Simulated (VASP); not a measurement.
# BaBr2 (P1) in VASP: notebook, part 2 of 2

VASP 6.6.1. The steps go on from the part before.

## Step 3: Single point, PBE

INCAR reads:

```
SYSTEM = BaBr2
  PREC = Accurate
  ENCUT = 520
  EDIFF = 1E-6
  ISMEAR = -1
  SIGMA = 0.1
  LREAL = .False.
  LASPH = .True.
  NELM = 100
  ALGO = Fast
  ISIF = 2
  LWAVE = .False.
  LCHARG = .False.
  GGA = PE
  NBANDS = 60
```

KPOINTS reads:

```
Automatic mesh
0
Gamma
  2 3 2
  0 0 0
```

POSCAR reads:

```
BaBr2
1.0
    8.1928120000      0.0000000000      0.0000000000
    0.0000000000      4.9061840000      0.0000000000
    0.0000000000      0.0000000000      9.8192970000
Br Ba
8 4
Direct
    0.0252448122      0.2606057987      0.8431173841
    0.4694588378      0.7503187814      0.3382900018
    0.5296979840      0.2536578326      0.6642022336
    0.9731519532      0.7568980291      0.1625348536
    0.1422704439      0.2462068280      0.4342575645
    0.3609526253      0.7524854347      0.9333667166
    0.6430060888      0.2409228843      0.0732935362
    0.8572280189      0.7460093221      0.5697605440
    0.2406673069      0.2506071929      0.1117282632
    0.2554877373      0.7374643919      0.6139940568
    0.7444813820      0.2529326254      0.3861918017
    0.7568036469      0.7515335748      0.8825050307
```

Potentials or basis: VASP PAW PBE potentials, release 64 (Br, Ba_sv).

Command:

```bash
$ cat potpaw_PBE.64/Br/POTCAR potpaw_PBE.64/Ba_sv/POTCAR > POTCAR
$ mpirun -np 1 vasp_std > vasp.out
```

OUTCAR:

```text
SYSTEM = BaBr2
   PREC = Accurate
   ENCUT = 520
   EDIFF = 1E-6
   ISMEAR = -1
   LREAL = .False.
   LASPH = .True.
   NELM = 100
   ISIF = 2
   GGA = PE

 ion  position               nearest neighbor table
   1  0.025  0.261  0.843-   9 3.17  12 3.28  12 3.35  10 3.75
   2  0.469  0.750  0.338-  10 3.23  11 3.35  11 3.37
   3  0.530  0.254  0.664-  11 3.25  10 3.31  10 3.42  12 3.74  12 3.76
   4  0.973  0.757  0.163-  12 3.27   9 3.30   9 3.35
   5  0.142  0.246  0.434-  10 3.13  10 3.19   9 3.27  11 3.29
   6  0.361  0.752  0.933-   9 3.16   9 3.18  10 3.25  12 3.28
   7  0.643  0.241  0.073-  11 3.18  12 3.18  12 3.26   9 3.32
   8  0.857  0.746  0.570-  11 3.16  12 3.18  11 3.21  10 3.29
   9  0.241  0.251  0.112-   6 3.16   1 3.17   6 3.18   5 3.27   4 3.30   7 3.32   4 3.35
  10  0.255  0.737  0.614-   5 3.13   5 3.19   2 3.23   6 3.25   8 3.29   3 3.31   3 3.42   1 3.75

  11  0.744  0.253  0.386-   8 3.16   7 3.18   8 3.21   3 3.25   5 3.29   2 3.35   2 3.37
  12  0.757  0.752  0.883-   8 3.18   7 3.18   7 3.26   4 3.27   6 3.28   1 3.28   1 3.35   3 3.74
                             3 3.76

  LATTYP: Found a simple orthorhombic cell.
 ALAT       =     4.9061840000
 B/A-ratio  =     1.6698949734
 C/A-ratio  =     2.0014122993

  Lattice vectors:

 A1 = (   0.0000000000,  -4.9061840000,   0.0000000000)
 A2 = (   8.1928120000,   0.0000000000,   0.0000000000)
 A3 = (   0.0000000000,   0.0000000000,   9.8192970000)

Analysis of symmetry for initial positions (statically):
=====================================================================
 Subroutine PRICEL returns:
 Original cell was already a primitive cell.

 Routine SETGRP: Setting up the symmetry group for a
 simple orthorhombic supercell.

 Subroutine GETGRP returns: Found  1 space group operations
 (whereof  1 operations were pure point group operations)
 out of a pool of  8 trial point group operations.

The static configuration has the point symmetry C_1 .

Analysis of symmetry for dynamics (positions and initial velocities):
=====================================================================
 Subroutine PRICEL returns:
 Original cell was already a primitive cell.

 Routine SETGRP: Setting up the symmetry group for a
 simple orthorhombic supercell.

 Subroutine GETGRP returns: Found  1 space group operations
 (whereof  1 operations were pure point group operations)
 out of a pool of  8 trial point group operations.

The dynamic configuration has the point symmetry C_1 .

 Subroutine INISYM returns: Found  1 space group operations
 (whereof  1 operations are pure point group operations),
 and found     1 'primitive' translations

----------------------------------------------------------------------------------------

                                     Primitive cell

  volume of cell :     394.6910

  direct lattice vectors                    reciprocal lattice vectors
     8.192812000  0.000000000  0.000000000     0.122058214  0.000000000  0.000000000
     0.000000000  4.906184000  0.000000000     0.000000000  0.203824398  0.000000000
     0.000000000  0.000000000  9.819297000     0.000000000  0.000000000  0.101840284

  length of vectors
     8.192812000  4.906184000  9.819297000     0.122058214  0.203824398  0.101840284

[... 68 lines left out ...]
   dimension x,y,z NGX =    64 NGY =   36 NGZ =   80
   dimension x,y,z NGXF=   128 NGYF=   72 NGZF=  160
   ions per type =               8   4
   NGX,Y,Z   is equivalent  to a cutoff of  12.99, 12.20, 13.54 a.u.
   NGXF,Y,Z  is equivalent  to a cutoff of  25.97, 24.40, 27.09 a.u.
 SYSTEM =  BaBr2
   PREC   = accura    normal or accurate (medium, high low for compatibility)
   ISTART =      0    job   : 0-new  1-cont  2-samecut
   ICHARG =      2    charge: 1-file 2-atom 10-const
   ISPIN  =      1    spin polarized calculation?
   LNONCOLLINEAR =      F non collinear calculations
   LSORBIT =      F    spin-orbit coupling
   LASPH  =      T    aspherical Exc in radial PAW
   ENCUT  =  520.0 eV  38.22 Ry    6.18 a.u.  15.23  9.12 18.26*2*pi/ulx,y,z
   NELM   =    100;   NELMIN=  2; NELMDL= -5     # of ELM steps
   EDIFF  = 0.1E-05   stopping-criterion for ELM
   LREAL  =      F    real-space projection
   EDIFFG = 0.1E-04   stopping-criterion for IOM
   NSW    =      0    number of steps for IOM
   IBRION =     -1    ionic relax: 0-MD 1-quasi-New 2-CG
   NFREE  =      0    steps in history (QN), initial steepest desc. (CG)
   ISIF   =      2    stress and relaxation
   ISYM   =      2    0-nonsym 1-usesym 2-fastsym
   POTIM  = 0.5000    time-step for ionic-motion
   TEBEG  =    0.0;   TEEND  =   0.0 temperature during run
   PSTRESS=    0.0 pullay stress
   NELECT =      96.0000    total number of electrons
   NUPDOWN=      -1.0000    fix difference up-down
   EMIN   =  10.00;   EMAX   =-10.00  energy-range for DOS
   EFERMI =   0.00;   METHOD = LEGACY
   ISMEAR =    -1;   SIGMA  =   0.10  broadening in eV -4-tet -1-fermi 0-gaus
   EFERMI_NEDOS =   21; number of points for ismear=-14 and -15
   IALGO  =     68    algorithm
   IMIX   =      4    mixing-type and parameters
     AMIX     =   0.40;   BMIX     =  1.00
     AMIX_MAG =   1.60;   BMIX_MAG =  1.00
  volume/ion in A,a.u.               =      32.89       221.96
  Fermi-wavevector in a.u.,A,eV,Ry     =   1.021910  1.931131 14.208577  1.044301
  Thomas-Fermi vector in A             =   2.155561
   LORBIT       =      0    0 simple, 1 ext, 2 COOP (PROOUT), +10 PAW based schemes
   GGA     = PE    functional components
   LHFCALC =     F    Hartree Fock is set to
   AEXX    =    0.0000 exact exchange contribution
   IVDW    =     0    specifies the selected vdW correction
   LEPSILON=     F    determine dielectric tensor
   LRPA    =     F    only Hartree local field effects (RPA)
 non-spin polarized calculation
 RMM-DIIS sequential band-by-band and
  energy-cutoff  :      520.00
  volume of cell :      394.69
 maximum number of plane-waves:     10641
 NGX is ok and might be reduce to    64
   NGX = 31   NGY = 19   NGZ = 37

 number of electron      96.0000002 magnetization

 Free energy of the ion-electron system (eV)
  ---------------------------------------------------
  ext. energy  EPLUGINS =         0.00000000
  ---------------------------------------------------
  free energy    TOTEN  =       -47.05941047 eV

  energy without entropy =      -47.05941047  energy(sigma->0) =      -47.05941047

 E-fermi :   2.7592     XC(G=0):  -8.5809

 val. band max:        0.5085072138   @ k =   0.0000   0.0000   0.0000
 cond. band min:       4.7826019591   @ k =   0.0000   0.0000   0.0000
 fundamental gap:      4.2740947453
 Fermi energy:         2.7591567840

 k-point     1 :       0.0000    0.0000    0.0000
  band No.  band energies     occupation
      1     -25.2718      2.00000
      2     -25.2497      2.00000
      3     -25.2405      2.00000
      4     -25.2118      2.00000
      5     -12.9812      2.00000
      6     -12.7928      2.00000
[... 493 lines left out ...]
     59       6.8274      0.00000
     60       6.8463      0.00000

------------------------ aborting loop because EDIFF is reached ----------------------------------------

  FORCE on cell =-STRESS in cart. coord.  units (eV):
  Direction    XX          YY          ZZ          XY          YZ          ZX
  --------------------------------------------------------------------------------------
  -------------------------------------------------------------------------------------
  Total        6.7329948      7.5095293      7.3223399     -0.0994765      0.5293920     -0.0067908
  in kB       27.3313853     30.4835879     29.7237262     -0.4038070      2.1489719     -0.0275659
  external PRESSURE =      29.1795665 kB  Pullay stress =       0.0000000 kB

 VOLUME and BASIS-vectors are now :
 -----------------------------------------------------------------------------
  energy-cutoff  :      520.00
  volume of cell :      394.69
      direct lattice vectors                 reciprocal lattice vectors
     8.192812000  0.000000000  0.000000000     0.122058214  0.000000000  0.000000000
     0.000000000  4.906184000  0.000000000     0.000000000  0.203824398  0.000000000
     0.000000000  0.000000000  9.819297000     0.000000000  0.000000000  0.101840284

 POSITION                                       TOTAL-FORCE (eV/Angst)
 -----------------------------------------------------------------------------------
      0.20683      1.27858      8.27882        -0.021940     -0.087232     -0.409281
      3.84619      3.68120      3.32177         0.075160     -0.012451     -0.213466
      4.33972      1.24449      6.52200        -0.037792     -0.091147      0.241403
      7.97285      3.71348      1.59598        -0.010433     -0.077188      0.239451
      1.16560      1.20794      4.26410        -0.072586     -0.082655     -0.242652
      2.95722      3.69183      9.16501         0.007575     -0.038571     -0.261431
      5.26803      1.18201      0.71969        -0.067579      0.186706     -0.007177
      7.02311      3.66006      5.59465         0.095927      0.121077      0.092075
      1.97174      1.22953      1.09709         0.204157      0.053411      0.444124
      2.09316      3.61814      6.02899        -0.011403      0.167975      0.305722
      6.09940      1.24093      3.79213         0.029631     -0.090696     -0.215399
      6.20035      3.68716      8.66558        -0.190716     -0.049230      0.026632
 -----------------------------------------------------------------------------------
    total drift:                               -0.000516     -0.000796     -0.000614

  FREE ENERGIE OF THE ION-ELECTRON SYSTEM (eV)
  ---------------------------------------------------
  free  energy   TOTEN  =       -47.0594104673 eV

  energy  without entropy=      -47.0594104659  energy(sigma->0) =      -47.05941047
```

Wall time 3.4 min (1 thread of AMD EPYC 9R45 (Zen 5), shared host); peak memory 0.48 GiB.

Results:

```yaml
Free_energy: -47.0594 eV
Pressure: 2.9 GPa
Largest_force: 0.492 eV/Å
Band_gap_on_the_k_mesh: 4.27 eV, direct
```

Forces on the atoms (eV/Å):
```
Br  -0.022 -0.087 -0.409
Br   0.075 -0.012 -0.213
Br  -0.038 -0.091  0.241
Br  -0.010 -0.077  0.239
Br  -0.073 -0.083 -0.243
Br   0.008 -0.039 -0.261
Br  -0.068  0.187 -0.007
Br   0.096  0.121  0.092
Ba   0.204  0.053  0.444
Ba  -0.011  0.168  0.306
Ba   0.030 -0.091 -0.215
Ba  -0.191 -0.049  0.027
```

Stress tensor (GPa, compression positive):
```
 2.73 -0.04  0.00
-0.04  3.05  0.21
 0.00  0.21  2.97
```

Caveat: the k mesh is coarse (spacing up to 0.43 Å⁻¹), so the values aren't converged; spin-orbit coupling is left out, which moves the levels of the heavy elements; an odd mesh through Γ misses points on the zone boundary, where band edges often lie.
